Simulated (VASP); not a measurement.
# NiPt3 (Pm-3m) in VASP: further runs

Runs on NiPt3. Level: PBEsol. Tasks: single point.

Everything below comes from runs of VASP 6.6.1. Logs are shortened: lines on timing, memory, paths and dates and some standing lists are left out, and cuts for length are marked.

**1. The cell of the first run**

The structure is cubic, space group Pm-3m (No. 221). The conventional cell has a = 3.881 Å, b = 3.881 Å, c = 3.881 Å, α = 90.00°, β = 90.00°, γ = 90.00°. Pt (site symmetry 4/mmm) has 8 Pt at 2.74 Å and 4 Ni at 2.74 Å within 3.6 Å. Within 3.6 Å of Ni (site symmetry m-3m) lie 12 Pt at 2.74 Å.

**2. Single point, PBEsol, collinear spin, ferromagnetic start (14.61 Å³/atom)**

INCAR reads:

```
PREC = Accurate
ENCUT = 520
EDIFF = 1E-7
ISMEAR = -1
SIGMA = 0.05
LREAL = F
LASPH = T
NELM = 150
ALGO = Normal
ISIF = 2
LWAVE = F
LCHARG = F
ISPIN = 2
MAGMOM = 0 0 0 1
LORBIT = 11
LMAXMIX = 4
GGA = PS
NBANDS = 32
```

KPOINTS reads:

```
Automatic mesh
0
Gamma
  7 7 7
```

POSCAR reads:

```
NiPt3
1.0
    3.8805673877      0.0000000000      0.0000000000
    0.0000000000      3.8805673877      0.0000000000
    0.0000000000      0.0000000000      3.8805673877
Pt Ni
3 1
Direct
    0.5000000000      0.5000000000      0.0000000000
    0.5000000000      0.0000000000      0.5000000000
    0.0000000000      0.5000000000      0.5000000000
    0.0000000000      0.0000000000      0.0000000000
```

Potentials or basis: VASP PAW PBE potentials, release 64 (Pt, Ni).

Command:

```
$ cat potpaw_PBE.64/Pt/POTCAR potpaw_PBE.64/Ni/POTCAR > POTCAR
$ mpirun -np 1 vasp_std > vasp.out
```

OUTCAR:

```text
PREC = Accurate
   ENCUT = 520
   EDIFF = 1E-7
   ISMEAR = -1
   LREAL = F
   LASPH = T
   NELM = 150
   ISIF = 2
   ISPIN = 2
   LORBIT = 11
   GGA = PS

 ion  position               nearest neighbor table
   1  0.500  0.500  0.000-   2 2.74   3 2.74   4 2.74   2 2.74   3 2.74   2 2.74   4 2.74   2 2.74
                             3 2.74   4 2.74   3 2.74   4 2.74
   2  0.500  0.000  0.500-   1 2.74   3 2.74   4 2.74   1 2.74   4 2.74   1 2.74   3 2.74   1 2.74
                             3 2.74   4 2.74   4 2.74   3 2.74
   3  0.000  0.500  0.500-   1 2.74   2 2.74   4 2.74   1 2.74   4 2.74   2 2.74   4 2.74   4 2.74
                             1 2.74   2 2.74   1 2.74   2 2.74
   4  0.000  0.000  0.000-   1 2.74   2 2.74   3 2.74   2 2.74   3 2.74   1 2.74   3 2.74   3 2.74
                             1 2.74   2 2.74   2 2.74   1 2.74

  LATTYP: Found a simple cubic cell.
 ALAT       =     3.8805673877

  Lattice vectors:

 A1 = (   3.8805673877,   0.0000000000,   0.0000000000)
 A2 = (   0.0000000000,   3.8805673877,   0.0000000000)
 A3 = (   0.0000000000,   0.0000000000,   3.8805673877)

Analysis of symmetry for initial positions (statically):
=====================================================================
 Subroutine PRICEL returns:
 Original cell was already a primitive cell.

 Routine SETGRP: Setting up the symmetry group for a
 simple cubic supercell.

 Subroutine GETGRP returns: Found 48 space group operations
 (whereof 48 operations were pure point group operations)
 out of a pool of 48 trial point group operations.

The static configuration has the point symmetry O_h .

Analysis of symmetry for dynamics (positions and initial velocities):
=====================================================================
 Subroutine PRICEL returns:
 Original cell was already a primitive cell.

 Routine SETGRP: Setting up the symmetry group for a
 simple cubic supercell.

 Subroutine GETGRP returns: Found 48 space group operations
 (whereof 48 operations were pure point group operations)
 out of a pool of 48 trial point group operations.

The dynamic configuration has the point symmetry O_h .

Analysis of structural, dynamic, and magnetic symmetry:
=====================================================================
 Subroutine PRICEL returns:
 Original cell was already a primitive cell.

 Routine SETGRP: Setting up the symmetry group for a
 simple cubic supercell.

 Subroutine GETGRP returns: Found 48 space group operations
 (whereof 48 operations were pure point group operations)
 out of a pool of 48 trial point group operations.

The overall configuration has the point symmetry O_h .

 Subroutine INISYM returns: Found 48 space group operations
 (whereof 48 operations are pure point group operations),
 and found     1 'primitive' translations

----------------------------------------------------------------------------------------

                                     Primitive cell

  volume of cell :      58.4367

  direct lattice vectors                    reciprocal lattice vectors
     3.880567388  0.000000000  0.000000000     0.257694275  0.000000000  0.000000000
     0.000000000  3.880567388  0.000000000     0.000000000  0.257694275  0.000000000
     0.000000000  0.000000000  3.880567388     0.000000000  0.000000000  0.257694275

  length of vectors
     3.880567388  3.880567388  3.880567388     0.257694275  0.257694275  0.257694275

  position of ions in fractional coordinates (direct lattice)
     0.500000000  0.500000000  0.000000000
     0.500000000  0.000000000  0.500000000
     0.000000000  0.500000000  0.500000000
     0.000000000  0.000000000  0.000000000

  ion indices of the primitive-cell ions
   primitive index   ion index
                 1           1
                 2           2
                 3           3
                 4           4

----------------------------------------------------------------------------------------

 KPOINTS: Automatic mesh

Automatic generation of k-mesh.
 Grid dimensions read from file:
 generate k-points for:    7    7    7

 Generating k-lattice:

  Cartesian coordinates                     Fractional coordinates (reciprocal lattice)
     0.036813468  0.000000000  0.000000000     0.142857143  0.000000000  0.000000000
     0.000000000  0.036813468  0.000000000     0.000000000  0.142857143  0.000000000
     0.000000000  0.000000000  0.036813468     0.000000000  0.000000000  0.142857143

  Length of vectors
     0.036813468  0.036813468  0.036813468

  Shift w.r.t. Gamma in fractional coordinates (k-lattice)
     0.000000000  0.000000000  0.000000000

 Subroutine IBZKPT returns following result:
 ===========================================

 Found     20 irreducible k-points:

 Following reciprocal coordinates:
            Coordinates               Weight
  0.000000  0.000000  0.000000      1.000000
  0.142857  0.000000  0.000000      6.000000
  0.285714  0.000000  0.000000      6.000000
  0.428571  0.000000  0.000000      6.000000
  0.142857  0.142857  0.000000     12.000000
  0.285714  0.142857  0.000000     24.000000
[... 12 lines left out ...]
  0.428571  0.428571  0.285714     24.000000
  0.428571  0.428571  0.428571      8.000000
   k-points           NKPTS =     20   k-points in BZ     NKDIM =     20   number of bands    NBANDS=     32
   number of dos      NEDOS =    301   number of ions     NIONS =      4
   total plane-waves  NPLWV =  27000
   dimension x,y,z NGX =    30 NGY =   30 NGZ =   30
   dimension x,y,z NGXF=    60 NGYF=   60 NGZF=   60
   ions per type =               3   1
   NGX,Y,Z   is equivalent  to a cutoff of  12.85, 12.85, 12.85 a.u.
   NGXF,Y,Z  is equivalent  to a cutoff of  25.70, 25.70, 25.70 a.u.
 SYSTEM =  unknown system
   PREC   = accura    normal or accurate (medium, high low for compatibility)
   ISTART =      0    job   : 0-new  1-cont  2-samecut
   ICHARG =      2    charge: 1-file 2-atom 10-const
   ISPIN  =      2    spin polarized calculation?
   LNONCOLLINEAR =      F non collinear calculations
   LSORBIT =      F    spin-orbit coupling
   LASPH  =      T    aspherical Exc in radial PAW
   ENCUT  =  520.0 eV  38.22 Ry    6.18 a.u.   7.22  7.22  7.22*2*pi/ulx,y,z
   NELM   =    150;   NELMIN=  2; NELMDL= -5     # of ELM steps
   EDIFF  = 0.1E-06   stopping-criterion for ELM
   LREAL  =      F    real-space projection
   EDIFFG = 0.1E-05   stopping-criterion for IOM
   NSW    =      0    number of steps for IOM
   IBRION =     -1    ionic relax: 0-MD 1-quasi-New 2-CG
   NFREE  =      0    steps in history (QN), initial steepest desc. (CG)
   ISIF   =      2    stress and relaxation
   ISYM   =      2    0-nonsym 1-usesym 2-fastsym
   POTIM  = 0.5000    time-step for ionic-motion
   TEBEG  =    0.0;   TEEND  =   0.0 temperature during run
   PSTRESS=    0.0 pullay stress
   NELECT =      40.0000    total number of electrons
   NUPDOWN=      -1.0000    fix difference up-down
   EMIN   =  10.00;   EMAX   =-10.00  energy-range for DOS
   EFERMI =   0.00;   METHOD = LEGACY
   ISMEAR =    -1;   SIGMA  =   0.05  broadening in eV -4-tet -1-fermi 0-gaus
   EFERMI_NEDOS =   21; number of points for ismear=-14 and -15
   IALGO  =     38    algorithm
   IMIX   =      4    mixing-type and parameters
     AMIX     =   0.40;   BMIX     =  1.00
     AMIX_MAG =   1.60;   BMIX_MAG =  1.00
  volume/ion in A,a.u.               =      14.61        98.59
  Fermi-wavevector in a.u.,A,eV,Ry     =   1.442778  2.726456 28.322012  2.081609
  Thomas-Fermi vector in A             =   2.561260
   LORBIT       =     11    0 simple, 1 ext, 2 COOP (PROOUT), +10 PAW based schemes
   GGA     = PS    functional components
   LHFCALC =     F    Hartree Fock is set to
   AEXX    =    0.0000 exact exchange contribution
   IVDW    =     0    specifies the selected vdW correction
   LEPSILON=     F    determine dielectric tensor
   LRPA    =     F    only Hartree local field effects (RPA)
 spin polarized calculation
  energy-cutoff  :      520.00
  volume of cell :       58.44
 maximum number of plane-waves:      1588
 NGX is ok and might be reduce to    30
   NGX = 15   NGY = 15   NGZ = 15

 number of electron      40.0000015 magnetization       0.9161853

 Free energy of the ion-electron system (eV)
  ---------------------------------------------------
  ext. energy  EPLUGINS =         0.00000000
  ---------------------------------------------------
  free energy    TOTEN  =       -27.25020275 eV

  energy without entropy =      -27.19817209  energy(sigma->0) =      -27.22418742

 E-fermi :  10.0729     XC(G=0): -13.3417

 val. band max:       10.0697578604   @ k =   0.0000   0.0000   0.0000
 cond. band min:      10.0772634179   @ k =   0.4286   0.4286   0.2857
 fundamental gap:      0.0075055575
 Fermi energy:        10.0728704242

 spin component 1

 k-point     1 :       0.0000    0.0000    0.0000
  band No.  band energies     occupation
      1       0.2989      1.00000
      2       3.0224      1.00000
      3       4.0364      1.00000
      4       4.0365      1.00000
      5       4.0365      1.00000
      6       4.0751      1.00000
[... 24 lines left out ...]
     31      22.7086      0.00000
     32      22.7086      0.00000

 k-point     2 :       0.1429    0.0000    0.0000
  band No.  band energies     occupation
      1       0.5631      1.00000
      2       3.1940      1.00000
      3       4.1221      1.00000
      4       4.1250      1.00000
      5       4.1902      1.00000
      6       4.1902      1.00000
[... 24 lines left out ...]
     31      22.0497      0.00000
     32      22.7979      0.00000
[... 593 lines left out ...]
     31      26.1961      0.00000
     32      26.2300      0.00000

 k-point    20 :       0.4286    0.4286    0.4286
  band No.  band energies     occupation
      1       3.3144      1.00000
      2       3.4534      1.00000
      3       3.5236      1.00000
      4       3.5236      1.00000
      5       6.2192      1.00000
      6       6.2192      1.00000
[... 24 lines left out ...]
     31      25.8115      0.00000
     32      25.8115      0.00000
 Fermi energy:        10.0728704242

 spin component 2

 k-point     1 :       0.0000    0.0000    0.0000
  band No.  band energies     occupation
      1       0.3043      1.00000
      2       3.0622      1.00000
      3       4.1156      1.00000
      4       4.1156      1.00000
      5       4.1156      1.00000
      6       4.1411      1.00000
[... 24 lines left out ...]
     31      22.7025      0.00000
     32      22.7025      0.00000

 k-point     2 :       0.1429    0.0000    0.0000
  band No.  band energies     occupation
      1       0.5685      1.00000
      2       3.2338      1.00000
      3       4.1866      1.00000
      4       4.1992      1.00000
      5       4.2693      1.00000
      6       4.2693      1.00000
[... 24 lines left out ...]
     31      22.0607      0.00000
     32      22.8034      0.00000
[... 593 lines left out ...]
     31      26.1929      0.00000
     32      26.2223      0.00000

 k-point    20 :       0.4286    0.4286    0.4286
  band No.  band energies     occupation
      1       3.3664      1.00000
      2       3.5216      1.00000
      3       3.5810      1.00000
      4       3.5810      1.00000
      5       6.2723      1.00000
      6       6.2723      1.00000
[... 24 lines left out ...]
     31      25.7984      0.00000
     32      25.7984      0.00000

------------------------ aborting loop because EDIFF is reached ----------------------------------------

  FORCE on cell =-STRESS in cart. coord.  units (eV):
  Direction    XX          YY          ZZ          XY          YZ          ZX
  --------------------------------------------------------------------------------------
  -------------------------------------------------------------------------------------
  Total       -4.0049389     -4.0049389     -4.0049389      0.0000000      0.0000000     -0.0000000
  in kB     -109.8046632   -109.8046632   -109.8046632      0.0000000      0.0000000     -0.0000000
  external PRESSURE =    -109.8046632 kB  Pullay stress =       0.0000000 kB

 VOLUME and BASIS-vectors are now :
 -----------------------------------------------------------------------------
  energy-cutoff  :      520.00
  volume of cell :       58.44
      direct lattice vectors                 reciprocal lattice vectors
     3.880567388  0.000000000  0.000000000     0.257694275  0.000000000  0.000000000
     0.000000000  3.880567388  0.000000000     0.000000000  0.257694275  0.000000000
     0.000000000  0.000000000  3.880567388     0.000000000  0.000000000  0.257694275

 POSITION                                       TOTAL-FORCE (eV/Angst)
 -----------------------------------------------------------------------------------
      1.94028      1.94028      0.00000         0.000000      0.000000      0.000000
      1.94028      0.00000      1.94028         0.000000      0.000000      0.000000
      0.00000      1.94028      1.94028         0.000000      0.000000      0.000000
      0.00000      0.00000      0.00000         0.000000      0.000000      0.000000
 -----------------------------------------------------------------------------------
    total drift:                                0.000000      0.000000     -0.000000

  FREE ENERGIE OF THE ION-ELECTRON SYSTEM (eV)
  ---------------------------------------------------
  free  energy   TOTEN  =       -27.2502027455 eV

  energy  without entropy=      -27.1981720914  energy(sigma->0) =      -27.22418742

 total charge

# of ion       s       p       d       tot
------------------------------------------
    1        0.652   0.599   8.008   9.260
    2        0.652   0.599   8.008   9.260
    3        0.652   0.599   8.008   9.260
    4        0.387   0.398   8.304   9.089
--------------------------------------------------
tot          2.344   2.196  32.329  36.869

 magnetization (x)

# of ion       s       p       d       tot
------------------------------------------
    1       -0.003  -0.012   0.115   0.100
    2       -0.003  -0.012   0.115   0.100
    3       -0.003  -0.012   0.115   0.100
    4       -0.002  -0.002   0.633   0.629
--------------------------------------------------
tot         -0.012  -0.037   0.979   0.930
```

It took 68 s on 1 thread of Intel Xeon 6975P-C (Granite Rapids), shared host; peak memory 0.22 GiB.

What came out:

| Item | Value |
| --- | --- |
| Free energy | -27.2502 eV |
| Pressure | -11.0 GPa |
| Net moment | 0.92 μB per cell |
| Site moments | Pt +0.10; Ni +0.63 μB |
| Valence electrons inside the program's atomic spheres | Pt 9.26; Ni 9.09 |

Caveat: the cell stands under tension; the PAW data sets were made with another functional, which shifts forces and pressure a little; spin-orbit coupling is left out, which moves the levels of the heavy elements.

(Part 1 of 2 ends here.)
